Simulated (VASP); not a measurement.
# Moments of LaCrGe3 at several levels of theory

Aim: the magnetic moments of LaCrGe3 at several levels of theory. The starting structure is a measured crystal structure from the Crystallography Open Database. The reference starts from ferromagnetic moments.

Method: Kohn-Sham DFT with plane waves and PAW; PBEsol, LDA, PBE, r2SCAN and PBEsol + spin-orbit coupling, in VASP 6.6.1.

## Step 1: Starting point

It takes space group P6_3/mmc (No. 194, hexagonal). Conventional cell: a = 6.200 Å, b = 6.200 Å, c = 5.766 Å, α = 90.00°, β = 90.00°, γ = 120.00°. Nearest to La lie 12 Ge at 3.11 to 3.25 Å. Nearest to Ge lie 2 Cr at 2.53 Å and 2 Ge at 2.60 Å and 4 La at 3.11 to 3.25 Å. Nearest to Cr lie 6 Ge at 2.53 Å. Farther neighbours are not listed.

As a file:

```cif
data_structure
_symmetry_space_group_name_H-M 'P 1'
_symmetry_Int_Tables_number 1
_cell_length_a 6.2004
_cell_length_b 6.2004
_cell_length_c 5.7660
_cell_angle_alpha 90.000
_cell_angle_beta 90.000
_cell_angle_gamma 120.000
_cell_volume 191.98
loop_
_atom_site_label
_atom_site_type_symbol
_atom_site_fract_x
_atom_site_fract_y
_atom_site_fract_z
_atom_site_occupancy
La1 La 0.66667 0.33333 0.25000 1
La2 La 0.33333 0.66667 0.75000 1
Ge3 Ge 0.38670 0.19335 0.75000 1
Ge4 Ge 0.19335 0.80665 0.25000 1
Ge5 Ge 0.80665 0.61330 0.75000 1
Ge6 Ge 0.61330 0.80665 0.25000 1
Ge7 Ge 0.80665 0.19335 0.75000 1
Ge8 Ge 0.19335 0.38670 0.25000 1
Cr9 Cr 0.00000 0.00000 0.50000 1
Cr10 Cr 0.00000 0.00000 0.00000 1
```

## Step 2: Run with PBEsol

PBEsol restores the gradient expansion of exchange and is tuned for the cells of solids.

Input file INCAR:

```
SYSTEM = LaCrGe3
PREC = Accurate
ENCUT = 400
EDIFF = 1E-06
NELM = 150
ISMEAR = 1
SIGMA = 0.15
LREAL = .FALSE.
ALGO = Normal
GGA = PS
NBANDS = 85
ISPIN = 2
MAGMOM = 0 0 0 0 0 0 0 0 3 3
LMAXMIX = 6
AMIX = 0.2
BMIX = 1E-04
AMIX_MAG = 0.8
BMIX_MAG = 1E-04
LORBIT = 11
LWAVE = .FALSE.
LCHARG = .FALSE.
KPAR = 8
```

Input file POSCAR:

```
LaCrGe3
1.0
    6.2004000000      0.0000000000      0.0000000000
   -3.1002000000      5.3697039136      0.0000000000
    0.0000000000      0.0000000000      5.7660000000
La Ge Cr
2 6 2
Direct
    0.6666666667      0.3333333333      0.2500000000
    0.3333333333      0.6666666667      0.7500000000
    0.3866999999      0.1933499999      0.7500000000
    0.1933499999      0.8066500001      0.2500000000
    0.8066500001      0.6133000001      0.7500000000
    0.6133000001      0.8066500001      0.2500000000
    0.8066500001      0.1933499999      0.7500000000
    0.1933499999      0.3866999999      0.2500000000
    0.0000000000      0.0000000000      0.5000000000
    0.0000000000      0.0000000000      0.0000000000
```

Input file KPOINTS:

```
Automatic mesh
0
Gamma
6 6 6
0 0 0
```

Potentials, in the order of the species: La, Ge_d and Cr_pv (PBE family, release 64).

Started as:

```
> mpirun -np 8 vasp_std
```

Log:

```text
[banner, memory and clock lines left out]
running    8 mpi-ranks, on    1 nodes
 distrk:  each k-point on    1 cores,    8 groups
 distr:  one band on    1 cores,    1 groups

 POSCAR found type information on POSCAR LaGeCr
 POSCAR found :  3 types and      10 ions
|                                                                             |
|           W    W    AA    RRRRR   N    N  II  N    N   GGGG   !!!           |
|           W    W   A  A   R    R  NN   N  II  NN   N  G    G  !!!           |
|           W    W  A    A  R    R  N N  N  II  N N  N  G       !!!           |
|           W WW W  AAAAAA  RRRRR   N  N N  II  N  N N  G  GGG   !            |
|           WW  WW  A    A  R   R   N   NN  II  N   NN  G    G                |
|           W    W  A    A  R    R  N    N  II  N    N   GGGG   !!!           |
|                                                                             |
|     For optimal performance we recommend to set                             |
|       NCORE = 2 up to number-of-cores-per-socket                            |
|     NCORE specifies how many cores store one orbital (NPAR=cpu/NCORE).      |
|     This setting can greatly improve the performance of VASP for DFT.       |
|     The default, NCORE=1 might be grossly inefficient on modern             |
|     multi-core architectures or massively parallel machines. Do your        |
|     Unfortunately you need to use the default for GW and RPA                |
|     calculations (for HF NCORE is supported but not extensively tested      |
|     yet).                                                                   |
|                                                                             |

|                                                                             |
|               ----> ADVICE to this user running VASP <----                  |
|                                                                             |
|     You enforced a specific xc type in the INCAR file but a different       |
|     [... a line on the potential file left out ...]
|     I HOPE YOU KNOW WHAT YOU ARE DOING!                                     |
|                                                                             |

 LDA part: xc-table for (Slater+PW92), standard interpolation
 POSCAR, INCAR and KPOINTS ok, starting setup
 FFT: planning ... GRIDC
 FFT: planning ... GRID_SOFT
 FFT: planning ... GRID
 WAVECAR not read
 entering main loop
       N       E                     dE             d eps       ncg     rms          rms(c)
DAV:   1     0.159978003464E+04    0.15998E+04   -0.43923E+04 11014   0.319E+03
DAV:   2     0.384012070841E+03   -0.12158E+04   -0.11215E+04  9544   0.869E+02
DAV:   3    -0.383256494417E+01   -0.38784E+03   -0.36110E+03  9672   0.279E+02
DAV:   4    -0.663389875709E+02   -0.62506E+02   -0.58566E+02 13125   0.107E+02
DAV:   5    -0.710274769369E+02   -0.46885E+01   -0.45994E+01 15600   0.320E+01    0.311E+01
DAV:   6    -0.841906111034E+02   -0.13163E+02   -0.18006E+02 14896   0.365E+01    0.448E+01
DAV:   7    -0.649775322496E+02    0.19213E+02   -0.68540E+01 14323   0.358E+01    0.844E+00
DAV:   8    -0.660393963071E+02   -0.10619E+01   -0.13867E+01 16144   0.107E+01    0.639E+00
DAV:   9    -0.657381449079E+02    0.30125E+00   -0.23867E+00 15400   0.558E+00    0.277E+00
DAV:  10    -0.657700534817E+02   -0.31909E-01   -0.52652E-01 16056   0.257E+00    0.203E+00
DAV:  11    -0.657502650191E+02    0.19788E-01   -0.59679E-02 15627   0.109E+00    0.136E+00
DAV:  12    -0.657364188394E+02    0.13846E-01   -0.10320E-01 14672   0.145E+00    0.372E-01
DAV:  13    -0.657363480555E+02    0.70784E-04   -0.10310E-02 14440   0.585E-01    0.268E-01
DAV:  14    -0.657361772186E+02    0.17084E-03   -0.40559E-03 15336   0.338E-01    0.130E-01
DAV:  15    -0.657362767008E+02   -0.99482E-04   -0.52015E-04 16832   0.109E-01    0.757E-02
DAV:  16    -0.657363701366E+02   -0.93436E-04   -0.37196E-04 14944   0.834E-02    0.351E-02
DAV:  17    -0.657363836410E+02   -0.13504E-04   -0.10871E-04 16320   0.446E-02    0.222E-02
DAV:  18    -0.657363967896E+02   -0.13149E-04   -0.41690E-05 13928   0.222E-02    0.120E-02
DAV:  19    -0.657364030164E+02   -0.62268E-05   -0.27125E-05 13416   0.150E-02    0.839E-03
DAV:  20    -0.657364043401E+02   -0.13237E-05   -0.75715E-06 13112   0.104E-02    0.570E-03
DAV:  21    -0.657364038494E+02    0.49074E-06   -0.10929E-06  8056   0.589E-03
   1 F= -.65736404E+02 E0= -.65734728E+02  d E =-.502903E-02  mag=     2.6614
```

It took 2.8 min on 8 MPI ranks of AMD EPYC 7R43, shared host; peak memory 4.7 GiB; 22 min of CPU time.

The logs omit lines about the potential files and the build; timing stands in the text.

From OUTCAR (step 2):

```text
ion  position               nearest neighbor table
   1  0.667  0.333  0.250-   6 3.11   8 3.11   4 3.11   4 3.11   6 3.11   8 3.11   5 3.25   5 3.25
                             7 3.25   7 3.25   3 3.25   3 3.25
   2  0.333  0.667  0.750-   3 3.11   5 3.11   7 3.11   7 3.11   3 3.11   5 3.11   8 3.25   8 3.25
                             4 3.25   4 3.25   6 3.25   6 3.25
   3  0.387  0.193  0.750-   9 2.53  10 2.53   5 2.60   7 2.60   2 3.11   2 3.11   1 3.25   1 3.25

  LATTYP: Found a hexagonal cell.
 ALAT       =     6.2004000000
 C/A-ratio  =     0.9299400039

 Subroutine GETGRP returns: Found 24 space group operations
 (whereof 12 operations were pure point group operations)

The static configuration has the point symmetry D_3d.
 The point group associated with its full space group is D_6h.

 Found     28 irreducible k-points:

   k-points           NKPTS =     28   k-points in BZ     NKDIM =     28   number of bands    NBANDS=     85

   dimension x,y,z NGX =    40 NGY =   40 NGZ =   40
   dimension x,y,z NGXF=    80 NGYF=   80 NGZF=   80

   ENCUT  =  400.0 eV  29.40 Ry    5.42 a.u.  10.11 10.11  9.40*2*pi/ulx,y,z

   NELECT =     130.0000    total number of electrons

 k-points in reciprocal lattice and weights: Automatic mesh
   0.00000000  0.00000000  0.00000000       0.005
   0.16666667  0.00000000  0.00000000       0.028
   0.33333333  0.00000000  0.00000000       0.028
   0.50000000  0.00000000  0.00000000       0.014
   0.16666667  0.16666667  0.00000000       0.028
   0.33333333  0.16666667  0.00000000       0.056
   0.33333333  0.33333333  0.00000000       0.009
   0.00000000  0.00000000  0.16666667       0.009
   0.16666667  0.00000000  0.16666667       0.056
[...]
0.33333333  0.16666667  0.50000000       0.056
   0.33333333  0.33333333  0.50000000       0.009

 average (electrostatic) potential at core
       1 -95.4307       2 -95.4307       3 -70.4258       4 -70.4258       5 -70.4258
       6 -70.4258       7 -70.4258       8 -70.4258       9 -67.7898      10 -67.7898

 E-fermi :   8.5066

 spin component 1
 k-point     1 :       0.0000    0.0000    0.0000
  band No.  band energies     occupation
    ...
     62       6.7358      1.00000
     63       7.4661      1.00000
     64       7.4661      1.00000
     65       7.9397      1.00000
     66       7.9397      1.00000
     67       8.7345     -0.02678
     68       8.7345     -0.02678
     69       8.7383     -0.02562
     70       9.2431     -0.00000
     71       9.5645     -0.00000
    ...

 k-point     2 :       0.1667    0.0000    0.0000
  band No.  band energies     occupation
    ...
     62       6.9273      1.00000
     63       7.2047      1.00000
     64       7.5623      1.00000
     65       7.9280      1.00000
     66       7.9428      1.00000
     67       8.8920     -0.00084
     68       8.9936     -0.00002
     69       8.9973     -0.00002
     70       9.1288     -0.00000
     71       9.3068     -0.00000
    ...

 k-point     3 :       0.3333    0.0000    0.0000
  band No.  band energies     occupation
    ...
     62       6.8402      1.00000
     63       7.0000      1.00000
     64       7.7001      1.00000
     65       7.9272      1.00000
     66       7.9449      1.00000
     67       9.0405     -0.00000
     68       9.1333     -0.00000
     69       9.2556     -0.00000
     70       9.3940     -0.00000
     71       9.6221     -0.00000
    ...

 k-point     4 :       0.5000    0.0000    0.0000
  band No.  band energies     occupation
    ...
     62       6.7857      1.00000
     63       7.1529      1.00000
     64       7.4851      1.00000
     65       7.9331      1.00000
     66       7.9451      1.00000
     67       9.0479     -0.00000
     68       9.2320     -0.00000
     69       9.4962     -0.00000
     70       9.6026     -0.00000
     71       9.6311     -0.00000
    ...

 k-point     5 :       0.1667    0.1667    0.0000
  band No.  band energies     occupation
    ...
     62       6.6969      1.00000
     63       7.0201      1.00000
     64       7.7034      1.00000
     65       7.9242      1.00000
     66       7.9468      1.00000
     67       8.8988     -0.00068
     68       9.0343     -0.00000
     69       9.2004     -0.00000
     70       9.2981     -0.00000
     71       9.4974     -0.00000
    ...

 k-point     6 :       0.3333    0.1667    0.0000
  band No.  band energies     occupation
    ...
     62       6.6602      1.00000
     63       7.2032      1.00000
     64       7.7078      1.00000
     65       7.9345      1.00000
     66       7.9474      1.00000
     67       8.8428     -0.00339
     68       9.0306     -0.00000
     69       9.2713     -0.00000
     70       9.5462     -0.00000
     71       9.6099     -0.00000
    ...

  Total       -5.4806880     -5.4806880     -5.5284256     -0.0000000     -0.0000000      0.0000000
  in kB      -45.7405072    -45.7405072    -46.1389138     -0.0000000     -0.0000000      0.0000000
  external PRESSURE =     -45.8733094 kB  Pullay stress =       0.0000000 kB

  energy-cutoff  :      400.00
  volume of cell :      191.98
      direct lattice vectors                 reciprocal lattice vectors
     6.200400000  0.000000000  0.000000000     0.161279917  0.093115004  0.000000000
    -3.100200000  5.369703914  0.000000000     0.000000000  0.186230007  0.000000000
     0.000000000  0.000000000  5.766000000     0.000000000  0.000000000  0.173430454

 POSITION                                       TOTAL-FORCE (eV/Angst)
 -----------------------------------------------------------------------------------
      3.10020      1.78990      1.44150        -0.000000      0.000000     -0.000000
     -0.00000      3.57980      4.32450        -0.000000      0.000000      0.000000
      1.79827      1.03823      4.32450        -0.318416     -0.183838     -0.000000
     -1.30193      4.33147      1.44150        -0.318416      0.183838     -0.000000
      3.10020      3.29324      4.32450        -0.000000      0.367675     -0.000000
      1.30193      4.33147      1.44150         0.318416      0.183838     -0.000000
      4.40213      1.03823      4.32450         0.318416     -0.183838      0.000000
     -0.00000      2.07646      1.44150         0.000000     -0.367675      0.000000
      0.00000      0.00000      2.88300        -0.000000      0.000000     -0.000000
      0.00000      0.00000      0.00000        -0.000000      0.000000     -0.000000
 -----------------------------------------------------------------------------------
    total drift:                               -0.000000      0.000000      0.000000

  FREE ENERGIE OF THE ION-ELECTRON SYSTEM (eV)
  ---------------------------------------------------
  free  energy   TOTEN  =       -65.7364038494 eV

  energy  without entropy=      -65.7313748166  energy(sigma->0) =      -65.73472751

 total charge
# of ion       s       p       d       f       tot
--------------------------------------------------
    1        2.023   5.617   0.770   0.193   8.602
    2        2.023   5.617   0.770   0.193   8.602
    3        1.145   1.223  10.030   0.000  12.398
    4        1.145   1.223  10.030   0.000  12.398
    5        1.145   1.223  10.030   0.000  12.398
    6        1.145   1.223  10.030   0.000  12.398
    7        1.145   1.223  10.030   0.000  12.398
    8        1.145   1.223  10.030   0.000  12.398
    9        0.272   6.261   4.253   0.000  10.786
   10        0.272   6.261   4.253   0.000  10.786
--------------------------------------------------
tot         11.459  31.090  70.228   0.385 113.163

 magnetization (x)
# of ion       s       p       d       f       tot
--------------------------------------------------
    1       -0.004  -0.004  -0.041  -0.018  -0.066
    2       -0.004  -0.004  -0.041  -0.018  -0.066
    3       -0.010  -0.038   0.004   0.000  -0.045
    4       -0.010  -0.038   0.004   0.000  -0.045
    5       -0.010  -0.038   0.004   0.000  -0.045
    6       -0.010  -0.038   0.004   0.000  -0.045
    7       -0.010  -0.038   0.004   0.000  -0.045
    8       -0.010  -0.038   0.004   0.000  -0.045
    9        0.009   0.015   1.557   0.000   1.581
   10        0.009   0.015   1.557   0.000   1.581
--------------------------------------------------
tot         -0.049  -0.207   3.054  -0.036   2.762

[... 6 further parts left out ...]
```

The PAW data sets were made with PBE, which is usual practice but a small mismatch for other functionals. At this level the cell is under a tension of 4.6 GPa, so at these settings it is away from equilibrium.

PBEsol: the moments inside the Cr spheres have a mean size of 1.58 μB, and the cell carries 2.66 μB, with no gap.

## Step 3: Run with LDA

LDA, the lowest rung, knows the local density alone.

Edit INCAR of step 2 so:

```diff
@@ -9,3 +9,3 @@
 ALGO = Normal
-GGA = PS
+GGA = CA
 NBANDS = 85
```

POSCAR is that of step 2.

KPOINTS is that of step 2.

Potentials, in the order of the species: La, Ge_d and Cr_pv (LDA family, release 64).

Started as:

```
> mpirun -np 8 vasp_std
```

Log:

```text
[banner, memory and clock lines left out]
running    8 mpi-ranks, on    1 nodes
[...]
[... a notice as in an earlier step ...]

 LDA part: xc-table for (Slater(with rela. corr.)+CA(PZ))
 , standard interpolation
 POSCAR, INCAR and KPOINTS ok, starting setup
[...]
entering main loop
       N       E                     dE             d eps       ncg     rms          rms(c)
DAV:   1     0.158821319133E+04    0.15882E+04   -0.44162E+04 10988   0.315E+03
DAV:   2     0.373752167341E+03   -0.12145E+04   -0.11212E+04  9528   0.864E+02
DAV:   3    -0.730504957193E+01   -0.38106E+03   -0.35560E+03  9648   0.277E+02
DAV:   4    -0.685251206276E+02   -0.61220E+02   -0.56892E+02 13191   0.105E+02
[...]
DAV:  16    -0.682999958100E+02    0.27400E-04   -0.17727E-04 15144   0.834E-02    0.277E-02
DAV:  17    -0.682999963055E+02   -0.49551E-06   -0.35926E-05 16400   0.268E-02    0.113E-02
DAV:  18    -0.682999957658E+02    0.53970E-06   -0.67571E-06 11464   0.164E-02
   1 F= -.68299996E+02 E0= -.68298334E+02  d E =-.498387E-02  mag=     2.4966
```

Run time: 2.5 min. Hardware: 8 MPI ranks; peak memory 4.2 GiB; 20 min of CPU time.

OUTCAR, selected parts (step 3):

```text
  Total       -9.0050443     -9.0050443     -8.7188101      0.0000000      0.0000000     -0.0000000
  in kB      -75.1539395    -75.1539395    -72.7650973      0.0000000      0.0000000     -0.0000000
  external PRESSURE =     -74.3576588 kB  Pullay stress =       0.0000000 kB

 POSITION                                       TOTAL-FORCE (eV/Angst)
 -----------------------------------------------------------------------------------
      3.10020      1.78990      1.44150         0.000000      0.000000      0.000000
     -0.00000      3.57980      4.32450         0.000000      0.000000      0.000000
      1.79827      1.03823      4.32450        -0.409819     -0.236609      0.000000
     -1.30193      4.33147      1.44150        -0.409819      0.236609      0.000000
      3.10020      3.29324      4.32450         0.000000      0.473218     -0.000000
      1.30193      4.33147      1.44150         0.409819      0.236609      0.000000
      4.40213      1.03823      4.32450         0.409819     -0.236609      0.000000
     -0.00000      2.07646      1.44150         0.000000     -0.473218      0.000000
      0.00000      0.00000      2.88300         0.000000      0.000000      0.000000
      0.00000      0.00000      0.00000         0.000000      0.000000      0.000000
 -----------------------------------------------------------------------------------
    total drift:                               -0.000000      0.000000      0.000000

  FREE ENERGIE OF THE ION-ELECTRON SYSTEM (eV)
  ---------------------------------------------------
  free  energy   TOTEN  =       -68.2999957658 eV

  energy  without entropy=      -68.2950118967  energy(sigma->0) =      -68.29833448

 magnetization (x)
# of ion       s       p       d       f       tot
--------------------------------------------------
    1       -0.002  -0.003  -0.030  -0.011  -0.046
    2       -0.002  -0.003  -0.030  -0.011  -0.046
    3       -0.007  -0.026   0.004   0.000  -0.030
    4       -0.007  -0.026   0.004   0.000  -0.030
    5       -0.007  -0.026   0.004   0.000  -0.030
    6       -0.007  -0.026   0.004   0.000  -0.030
    7       -0.007  -0.026   0.004   0.000  -0.030
    8       -0.007  -0.026   0.004   0.000  -0.030
    9        0.008   0.011   1.374   0.000   1.393
   10        0.008   0.011   1.374   0.000   1.393
--------------------------------------------------
tot         -0.031  -0.144   2.711  -0.023   2.513

[... 2 parts as in an earlier step ...]

[... 1 further part left out ...]
[key lines of the parts left out:]
E-fermi :   8.3273
```

The log as kept lacks single lines of electronic cycles.

LDA: the moments inside the Cr spheres have a mean size of 1.39 μB, and the cell carries 2.50 μB, with no gap.

(Part 1 of 2 ends here.)

[Lines on the potential files, build, host, timing and source positions are cut from VASP's logs without a mark.]

[Logs are printed without paths, hosts, clocks, repeated set-up lines and the standing remarks that a program may print on its own settings, such as how far it seeks lower states.]

[Hosts, paths, dates, database ids (printed as entryN), source tags and the programs' standing remarks are cut or masked in the printed files.]
